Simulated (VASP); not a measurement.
## Relaxed cell of SrAs2Pd2: a test of cutoff and mesh

How far does the relaxed cell of SrAs2Pd2 depend on cutoff and k mesh? The starting structure is a computed structure from the Materials Project. The first relaxation on each setting starts from this cell expanded by 3 % in volume.

Calculated with VASP 6.6.1; Kohn-Sham DFT with plane waves and PAW; PBEsol.

### 1. The starting structure

Symmetry: I4/mmm, No. 139, tetragonal system. The conventional cell has a = 4.398 Å, b = 4.398 Å, c = 10.309 Å, α = 90.00°, β = 90.00°, γ = 90.00°. Nearest to Pd lie 4 As at 2.56 Å and 4 Pd at 3.11 Å and 4 Sr at 3.39 Å. Nearest to Sr lie 10 As at 3.36 to 3.88 Å and 8 Pd at 3.39 Å. Nearest to As lie 1 As at 2.55 Å and 4 Pd at 2.56 Å and 5 Sr at 3.36 to 3.88 Å. Farther neighbours are not listed.

### 2. Reference relaxation

This run starts from the cell of an earlier relaxation, which isn't shown; the restart sets up the plane waves anew.

Input file INCAR:

```
SYSTEM = SrAs2Pd2
PREC = Accurate
ENCUT = 450
EDIFF = 1E-06
NELM = 100
ISMEAR = 1
SIGMA = 0.15
LREAL = .FALSE.
ALGO = Normal
GGA = PS
NBANDS = 26
LASPH = .TRUE.
LORBIT = 11
LWAVE = .FALSE.
LCHARG = .FALSE.
KPAR = 8
IBRION = 2
NSW = 50
ISIF = 3
EDIFFG = -0.006
```

Input file POSCAR:

```
SrAs2Pd2
1.0
   -2.1798772360      2.1798772360      5.1132929443
    2.1798772360     -2.1798772360      5.1132929443
    2.1798772360      2.1798772360     -5.1132929443
Pd Sr As
2 1 2
Direct
    0.2500000000      0.7500000000      0.5000000000
    0.7500000000      0.2500000000      0.5000000000
    0.0000000000      0.0000000000      0.0000000000
    0.3754483420      0.3754483420      0.0000000000
    0.6245516580      0.6245516580      0.0000000000
```

Input file KPOINTS:

```
Automatic mesh
0
Gamma
10 10 10
0 0 0
```

PAW data sets: Pd, Sr_sv and As (PBE family, release 64).

Run with:

```console
> mpirun -np 8 vasp_std
```

The program printed:

```text
[banner, memory and clock lines left out]
running    8 mpi-ranks, on    1 nodes
 distrk:  each k-point on    1 cores,    8 groups
 distr:  one band on    1 cores,    1 groups

 POSCAR found type information on POSCAR PdSrAs
 POSCAR found :  3 types and       5 ions
|                                                                             |
|           W    W    AA    RRRRR   N    N  II  N    N   GGGG   !!!           |
|           W    W   A  A   R    R  NN   N  II  NN   N  G    G  !!!           |
|           W    W  A    A  R    R  N N  N  II  N N  N  G       !!!           |
|           W WW W  AAAAAA  RRRRR   N  N N  II  N  N N  G  GGG   !            |
|           WW  WW  A    A  R   R   N   NN  II  N   NN  G    G                |
|           W    W  A    A  R    R  N    N  II  N    N   GGGG   !!!           |
|                                                                             |
|     For optimal performance we recommend to set                             |
|       NCORE = 2 up to number-of-cores-per-socket                            |
|     NCORE specifies how many cores store one orbital (NPAR=cpu/NCORE).      |
|     This setting can greatly improve the performance of VASP for DFT.       |
|     The default, NCORE=1 might be grossly inefficient on modern             |
|     multi-core architectures or massively parallel machines. Do your        |
|     Unfortunately you need to use the default for GW and RPA                |
|     calculations (for HF NCORE is supported but not extensively tested      |
|     yet).                                                                   |
|                                                                             |

|                                                                             |
|               ----> ADVICE to this user running VASP <----                  |
|                                                                             |
|     You enforced a specific xc type in the INCAR file but a different       |
|     [... a line on the potential file left out ...]
|     I HOPE YOU KNOW WHAT YOU ARE DOING!                                     |
|                                                                             |

 LDA part: xc-table for (Slater+PW92), standard interpolation
 POSCAR, INCAR and KPOINTS ok, starting setup
 FFT: planning ... GRIDC
 FFT: planning ... GRID_SOFT
 FFT: planning ... GRID
 WAVECAR not read
 entering main loop
       N       E                     dE             d eps       ncg     rms          rms(c)
DAV:   1     0.202918881485E+03    0.20292E+03   -0.17807E+04  5304   0.128E+03
DAV:   2    -0.181597661829E+02   -0.22108E+03   -0.21529E+03  5958   0.275E+02
DAV:   3    -0.283642434575E+02   -0.10204E+02   -0.10075E+02  7466   0.539E+01
DAV:   4    -0.286355464633E+02   -0.27130E+00   -0.27069E+00  7708   0.759E+00
DAV:   5    -0.286392159596E+02   -0.36695E-02   -0.36685E-02  7302   0.820E-01    0.237E+01
DAV:   6    -0.281663028251E+02    0.47291E+00   -0.47898E+00  6108   0.161E+01    0.116E+01
DAV:   7    -0.280369199890E+02    0.12938E+00   -0.15958E+00  6114   0.104E+01    0.638E+00
DAV:   8    -0.279637489846E+02    0.73171E-01   -0.21281E-01  5988   0.375E+00    0.895E-01
DAV:   9    -0.279617000583E+02    0.20489E-02   -0.25741E-02  6476   0.101E+00    0.232E-01
DAV:  10    -0.279616942842E+02    0.57741E-05   -0.32252E-03  6936   0.402E-01    0.938E-02
DAV:  11    -0.279617144875E+02   -0.20203E-04   -0.23034E-04  7392   0.105E-01    0.316E-02
DAV:  12    -0.279617126291E+02    0.18584E-05   -0.26327E-05  6268   0.401E-02    0.635E-03
DAV:  13    -0.279617130139E+02   -0.38480E-06   -0.26407E-06  5656   0.937E-03
   1 F= -.27961713E+02 E0= -.27961686E+02  d E =-.279617E+02
 curvature:   0.00 expect dE= 0.000E+00 dE for cont linesearch  0.000E+00
 trial: gam= 0.00000 g(F)=  0.638E-06 g(S)=  0.875E-07 ort = 0.000E+00 (trialstep = 0.100E+01)
 search vector abs. value=  0.725E-06
 reached required accuracy - stopping structural energy minimisation
```

Elapsed: 27 s, on 8 MPI ranks of Intel Xeon 6975P-C (Granite Rapids), shared host; peak memory 3.5 GiB; 3.1 min of CPU time.

The logs omit lines about the potential files and the build; timing stands in the text.

OUTCAR, selected parts (step 2):

```text
ion  position               nearest neighbor table
   1  0.250  0.750  0.500-   4 2.53   5 2.53   4 2.53   5 2.53   2 3.08   2 3.08   2 3.08   2 3.08
                             3 3.36   3 3.36   3 3.36   3 3.36
   2  0.750  0.250  0.500-   4 2.53   5 2.53   4 2.53   5 2.53   1 3.08   1 3.08   1 3.08   1 3.08
                             3 3.36   3 3.36   3 3.36   3 3.36
   3  0.000  0.000  0.000-   5 3.34   5 3.34   5 3.34   4 3.34   5 3.34   4 3.34   4 3.34   4 3.34
                             1 3.36   2 3.36   1 3.36   2 3.36   2 3.36   2 3.36   1 3.36   1 3.36
   4  0.375  0.375  0.000-   1 2.53   2 2.53   1 2.53   2 2.53   5 2.55   3 3.34   3 3.34   3 3.34
                             3 3.34   3 3.84
   5  0.625  0.625  0.000-   1 2.53   2 2.53   1 2.53   2 2.53   4 2.55   3 3.34   3 3.34   3 3.34
                             3 3.34   3 3.84

  LATTYP: Found a body centered tetragonal cell.
 ALAT       =     4.3597544720
 C/A-ratio  =     2.3456793162

 Subroutine GETGRP returns: Found 16 space group operations
 (whereof 16 operations were pure point group operations)

The static configuration has the point symmetry D_4h.

 Found    102 irreducible k-points:

   k-points           NKPTS =    102   k-points in BZ     NKDIM =    102   number of bands    NBANDS=     26

   dimension x,y,z NGX =    42 NGY =   42 NGZ =   42
   dimension x,y,z NGXF=    84 NGYF=   84 NGZF=   84

   ENCUT  =  450.0 eV  33.07 Ry    5.75 a.u.  10.33 10.33 10.33*2*pi/ulx,y,z

   NELECT =      40.0000    total number of electrons

 k-points in reciprocal lattice and weights: Automatic mesh
   0.00000000  0.00000000  0.00000000       0.001
   0.10000000  0.00000000 -0.00000000       0.008
   0.20000000  0.00000000 -0.00000000       0.008
   0.30000000  0.00000000  0.00000000       0.008
   0.40000000  0.00000000  0.00000000       0.008
   0.50000000  0.00000000  0.00000000       0.004
   0.10000000  0.10000000 -0.00000000       0.008
   0.20000000  0.10000000 -0.00000000       0.016
   0.30000000  0.10000000  0.00000000       0.016
[...]
-0.40000000 -0.40000000  0.40000000       0.002
   0.50000000  0.50000000  0.50000000       0.001

 average (electrostatic) potential at core
       1 -73.9628       2 -73.9628       3 -34.0280       4 -48.1852       5 -48.1852

 E-fermi :   6.6576

 k-point     1 :       0.0000    0.0000    0.0000
  band No.  band energies     occupation
    ...
     15       4.2009      2.00000
     16       4.4009      2.00000
     17       5.1562      2.00000
     18       5.1562      2.00000
     19       5.3043      2.00000
     20       7.2519     -0.00000
     21       7.2519     -0.00000
     22       7.3666     -0.00000
     23       8.6480     -0.00000
     24      10.5901      0.00000
    ...

 k-point     2 :       0.1000    0.0000   -0.0000
  band No.  band energies     occupation
    ...
     16       4.3360      2.00000
     17       4.8077      2.00000
     18       4.9437      2.00000
     19       5.6830      2.00000
     20       6.6914      0.62824
     21       7.1857     -0.00001
     22       7.9351     -0.00000
     23       8.9766     -0.00000
     24      10.6039      0.00000
     25      10.9521      0.00000
    ...

 k-point     3 :       0.2000    0.0000   -0.0000
  band No.  band energies     occupation
    ...
     16       4.2053      2.00000
     17       4.4358      2.00000
     18       4.5492      2.00000
     19       6.0752      2.00000
     20       6.3443      2.01189
     21       7.1202     -0.00012
     22       8.4476     -0.00000
     23       9.6317     -0.00000
     24      10.2947      0.00000
     25      11.1048      0.00000
    ...

  Total       -0.0018338     -0.0018338      0.0015315      0.0000000     -0.0000000     -0.0000000
  in kB       -0.0302299     -0.0302299      0.0252461      0.0000000     -0.0000000     -0.0000000
  external PRESSURE =      -0.0117379 kB  Pullay stress =       0.0000000 kB

  energy-cutoff  :      450.00
  volume of cell :       97.19
      direct lattice vectors                 reciprocal lattice vectors
    -2.179877236  2.179877236  5.113292944     0.000000000  0.229370715  0.097784345
     2.179877236 -2.179877236  5.113292944     0.229370715  0.000000000  0.097784345
     2.179877236  2.179877236 -5.113292944     0.229370715  0.229370715  0.000000000

 POSITION                                       TOTAL-FORCE (eV/Angst)
 -----------------------------------------------------------------------------------
      2.17988     -0.00000      2.55665         0.000000      0.000000      0.000000
     -0.00000      2.17988      2.55665         0.000000      0.000000     -0.000000
      0.00000      0.00000      0.00000         0.000000      0.000000     -0.000000
      0.00000      0.00000      3.83955        -0.000000     -0.000000      0.002571
      0.00000      0.00000      6.38703         0.000000      0.000000     -0.002571
 -----------------------------------------------------------------------------------
    total drift:                               -0.000000     -0.000000      0.000000

  FREE ENERGIE OF THE ION-ELECTRON SYSTEM (eV)
  ---------------------------------------------------
  free  energy   TOTEN  =       -27.9617130139 eV

  energy  without entropy=      -27.9616327266  energy(sigma->0) =      -27.96168625

 reached required accuracy - stopping structural energy minimisation

 total charge
# of ion       s       p       d       tot
------------------------------------------
    1        0.451   0.497   8.628   9.577
    2        0.451   0.497   8.628   9.577
    3        2.008   5.745   0.249   8.002
    4        1.221   1.458   0.076   2.755
    5        1.221   1.458   0.076   2.755
--------------------------------------------------
tot          5.353   9.656  17.657  32.666

[... 3 further parts left out ...]
```

CONTCAR:

```
SrAs2Pd2
   1.00000000000000
    -2.1798772359999998    2.1798772359999998    5.1132929443000004
     2.1798772359999998   -2.1798772359999998    5.1132929443000004
     2.1798772359999998    2.1798772359999998   -5.1132929443000004
  Pd              Sr              As
     2     1     2
Direct
     0.2500000000000000    0.7500000000000000    0.5000000000000000
     0.7500000000000000    0.2500000000000000    0.5000000000000000
     0.0000000000000000    0.0000000000000000    0.0000000000000000
     0.3754483419999985    0.3754483419999985    0.0000000000000000
     0.6245516580000015    0.6245516580000015    0.0000000000000000
```

The PAW data sets were made with PBE, which is usual practice but a small mismatch for other functionals. The run keeps the 16 symmetry operations of its start, so it cannot find a distortion of lower symmetry.

The reference relaxation ends at 19.438 Å³ an atom.

### 3. Relaxation with a cutoff of 250 eV

Against step 2 the input has ENCUT = 250. This run starts from the cell of an earlier relaxation, which isn't shown; the restart sets up the plane waves anew.

INCAR: that of step 2 with these lines changed.

```diff
@@ -2,3 +2,3 @@
 PREC = Accurate
-ENCUT = 450
+ENCUT = 250
 EDIFF = 1E-06
```

Input file POSCAR:

```
SrAs2Pd2
1.0
   -2.1760748891      2.1760748891      5.1021146228
    2.1760748891     -2.1760748891      5.1021146228
    2.1760748891      2.1760748891     -5.1021146228
Pd Sr As
2 1 2
Direct
    0.2500000000      0.7500000000      0.5000000000
    0.7500000000      0.2500000000      0.5000000000
    0.0000000000      0.0000000000      0.0000000000
    0.3756893062      0.3756893062      0.0000000000
    0.6243106938      0.6243106938      0.0000000000
```

KPOINTS is that of step 2.

Run with:

```console
> mpirun -np 8 vasp_std
```

The program printed:

```text
[banner, memory and clock lines left out]
running    8 mpi-ranks, on    1 nodes
[...]
[... a notice as in an earlier step ...]

 [... a notice as in an earlier step ...]

 LDA part: xc-table for (Slater+PW92), standard interpolation
 POSCAR, INCAR and KPOINTS ok, starting setup
[...]
entering main loop
       N       E                     dE             d eps       ncg     rms          rms(c)
DAV:   1     0.132813504651E+03    0.13281E+03   -0.12466E+04  5304   0.801E+02
DAV:   2    -0.222733892022E+02   -0.15509E+03   -0.15105E+03  6168   0.212E+02
DAV:   3    -0.285170203798E+02   -0.62436E+01   -0.61712E+01  7566   0.392E+01
DAV:   4    -0.286555585311E+02   -0.13854E+00   -0.13833E+00  7726   0.510E+00
[...]
DAV:  11    -0.279675988032E+02   -0.19480E-04   -0.19485E-04  7064   0.944E-02    0.304E-02
DAV:  12    -0.279675981321E+02    0.67107E-06   -0.29434E-05  6398   0.414E-02    0.462E-03
DAV:  13    -0.279675980664E+02    0.65768E-07   -0.28300E-06  5526   0.104E-02
   1 F= -.27967598E+02 E0= -.27967570E+02  d E =-.279676E+02
[... from here on, the cycles between the ionic steps are left out ...]
   2 F= -.27967454E+02 E0= -.27967464E+02  d E =0.144536E-03
   3 F= -.27968818E+02 E0= -.27968808E+02  d E =-.122038E-02
   4 F= -.27968818E+02 E0= -.27968808E+02  d E =-.122034E-02
   5 F= -.27968907E+02 E0= -.27968894E+02  d E =-.883100E-04
   6 F= -.27968937E+02 E0= -.27968925E+02  d E =-.118098E-03
   7 F= -.27968954E+02 E0= -.27968949E+02  d E =-.171234E-04
   8 F= -.27968955E+02 E0= -.27968956E+02  d E =-.187418E-04
   9 F= -.27968961E+02 E0= -.27968965E+02  d E =-.544876E-05
 trial-energy change:   -0.000005  1 .order   -0.000008   -0.000016    0.000001
 step:   0.5833(harm=  0.5833)  dis= 0.00025  next Energy=   -27.968963 (dE=-0.760E-05)
 reached required accuracy - stopping structural energy minimisation
```

The job ended after 42 s (8 MPI ranks; peak memory 2.1 GiB; 5.5 min of CPU time).

From OUTCAR (step 3):

```text
  Total        0.0099701      0.0099701      0.0030577      0.0000000     -0.0000000     -0.0000000
  in kB        0.1663731      0.1663731      0.0510243      0.0000000     -0.0000000     -0.0000000
  external PRESSURE =       0.1279235 kB  Pullay stress =       0.0000000 kB

 POSITION                                       TOTAL-FORCE (eV/Angst)
 -----------------------------------------------------------------------------------
      2.17019      0.00000      2.54826        -0.000000     -0.000000     -0.000000
      0.00000      2.17019      2.54826        -0.000000     -0.000000     -0.000000
      0.00000      0.00000     10.19303        -0.000000     -0.000000     -0.000000
      2.17019      2.17019     -1.26269         0.000000      0.000000     -0.001501
      2.17019      2.17019      1.26269        -0.000000     -0.000000      0.001501
 -----------------------------------------------------------------------------------
    total drift:                               -0.000000     -0.000000      0.000000

  FREE ENERGIE OF THE ION-ELECTRON SYSTEM (eV)
  ---------------------------------------------------
  free  energy   TOTEN  =       -27.9689606921 eV

  energy  without entropy=      -27.9689721384  energy(sigma->0) =      -27.96896451

[... 2 parts as in an earlier step ...]

[... 2 further parts left out ...]
[key lines of the parts left out:]
E-fermi :   6.7878
```

Logs of long relaxations may skip ionic steps without a mark.

With a cutoff of 250 eV the cell ends at 19.202 Å³ an atom, -1.21 % from the reference.

### 4. Relaxation with a 5×5×5 mesh

Against step 2 the input has a 5×5×5 mesh. This run starts from the cell of an earlier relaxation, which isn't shown; the restart sets up the plane waves anew.

INCAR: that of step 3 with these lines changed.

```diff
@@ -2,3 +2,3 @@
 PREC = Accurate
-ENCUT = 250
+ENCUT = 450
 EDIFF = 1E-06
```

Input file POSCAR:

```
SrAs2Pd2
1.0
   -2.1794312337      2.1794312337      5.1004014139
    2.1794312337     -2.1794312337      5.1004014139
    2.1794312337      2.1794312337     -5.1004014139
Pd Sr As
2 1 2
Direct
    0.2500000000      0.7500000000      0.5000000000
    0.7500000000      0.2500000000      0.5000000000
    0.0000000000      0.0000000000      0.0000000000
    0.3757817767      0.3757817767      0.0000000000
    0.6242182233      0.6242182233      0.0000000000
```

Input file KPOINTS:

```
Automatic mesh
0
Gamma
5 5 5
0 0 0
```

Run with:

```console
> mpirun -np 8 vasp_std
```

The program printed:

```text
[... set-up lines as in an earlier step ...]
 entering main loop
       N       E                     dE             d eps       ncg     rms          rms(c)
DAV:   1     0.204352167685E+03    0.20435E+03   -0.17943E+04   936   0.129E+03
DAV:   2    -0.180244004877E+02   -0.22238E+03   -0.21674E+03  1046   0.276E+02
DAV:   3    -0.283261812881E+02   -0.10302E+02   -0.10195E+02  1344   0.540E+01
DAV:   4    -0.285931367643E+02   -0.26696E+00   -0.26651E+00  1344   0.753E+00
[...]
DAV:  11    -0.279177826740E+02   -0.18897E-04   -0.21496E-04  1306   0.967E-02    0.311E-02
DAV:  12    -0.279177814828E+02    0.11912E-05   -0.22461E-05  1144   0.367E-02    0.630E-03
DAV:  13    -0.279177818065E+02   -0.32376E-06   -0.24228E-06   974   0.922E-03
   1 F= -.27917782E+02 E0= -.27917433E+02  d E =-.279178E+02
[...]
reached required accuracy - stopping structural energy minimisation
```

The job ended after 9.8 s (8 MPI ranks; peak memory 2.4 GiB).

From OUTCAR (step 4):

```text
  Total        0.0021452      0.0021452      0.0140337      0.0000000     -0.0000000     -0.0000000
  in kB        0.0354680      0.0354680      0.2320231      0.0000000     -0.0000000     -0.0000000
  external PRESSURE =       0.1009864 kB  Pullay stress =       0.0000000 kB

 POSITION                                       TOTAL-FORCE (eV/Angst)
 -----------------------------------------------------------------------------------
      2.17943      0.00000      2.55020         0.000000      0.000000      0.000000
      0.00000      2.17943      2.55020         0.000000      0.000000      0.000000
      0.00000      0.00000      0.00000         0.000000      0.000000      0.000000
      0.00000      0.00000      3.83328         0.000000      0.000000      0.001464
      0.00000      0.00000      6.36753        -0.000000     -0.000000     -0.001464
 -----------------------------------------------------------------------------------
    total drift:                               -0.000000     -0.000000      0.000000

  FREE ENERGIE OF THE ION-ELECTRON SYSTEM (eV)
  ---------------------------------------------------
  free  energy   TOTEN  =       -27.9177818065 eV

  energy  without entropy=      -27.9167339782  energy(sigma->0) =      -27.91743253

[... 1 part as in an earlier step ...]

[... 3 further parts left out ...]
[key lines of the parts left out:]
E-fermi :   6.7139
```

With a 5×5×5 mesh the cell ends at 19.381 Å³ an atom, -0.29 % from the reference.

(Part 1 of 2 ends here.)

[Lines on the potential files, build, host, timing and source positions are cut from VASP's logs without a mark.]

[Logs are printed without paths, hosts, clocks, repeated set-up lines and the standing remarks that a program may print on its own settings, such as how far it seeks lower states.]

[Hosts, paths, dates, database ids (printed as entryN), source tags and the programs' standing remarks are cut or masked in the printed files.]
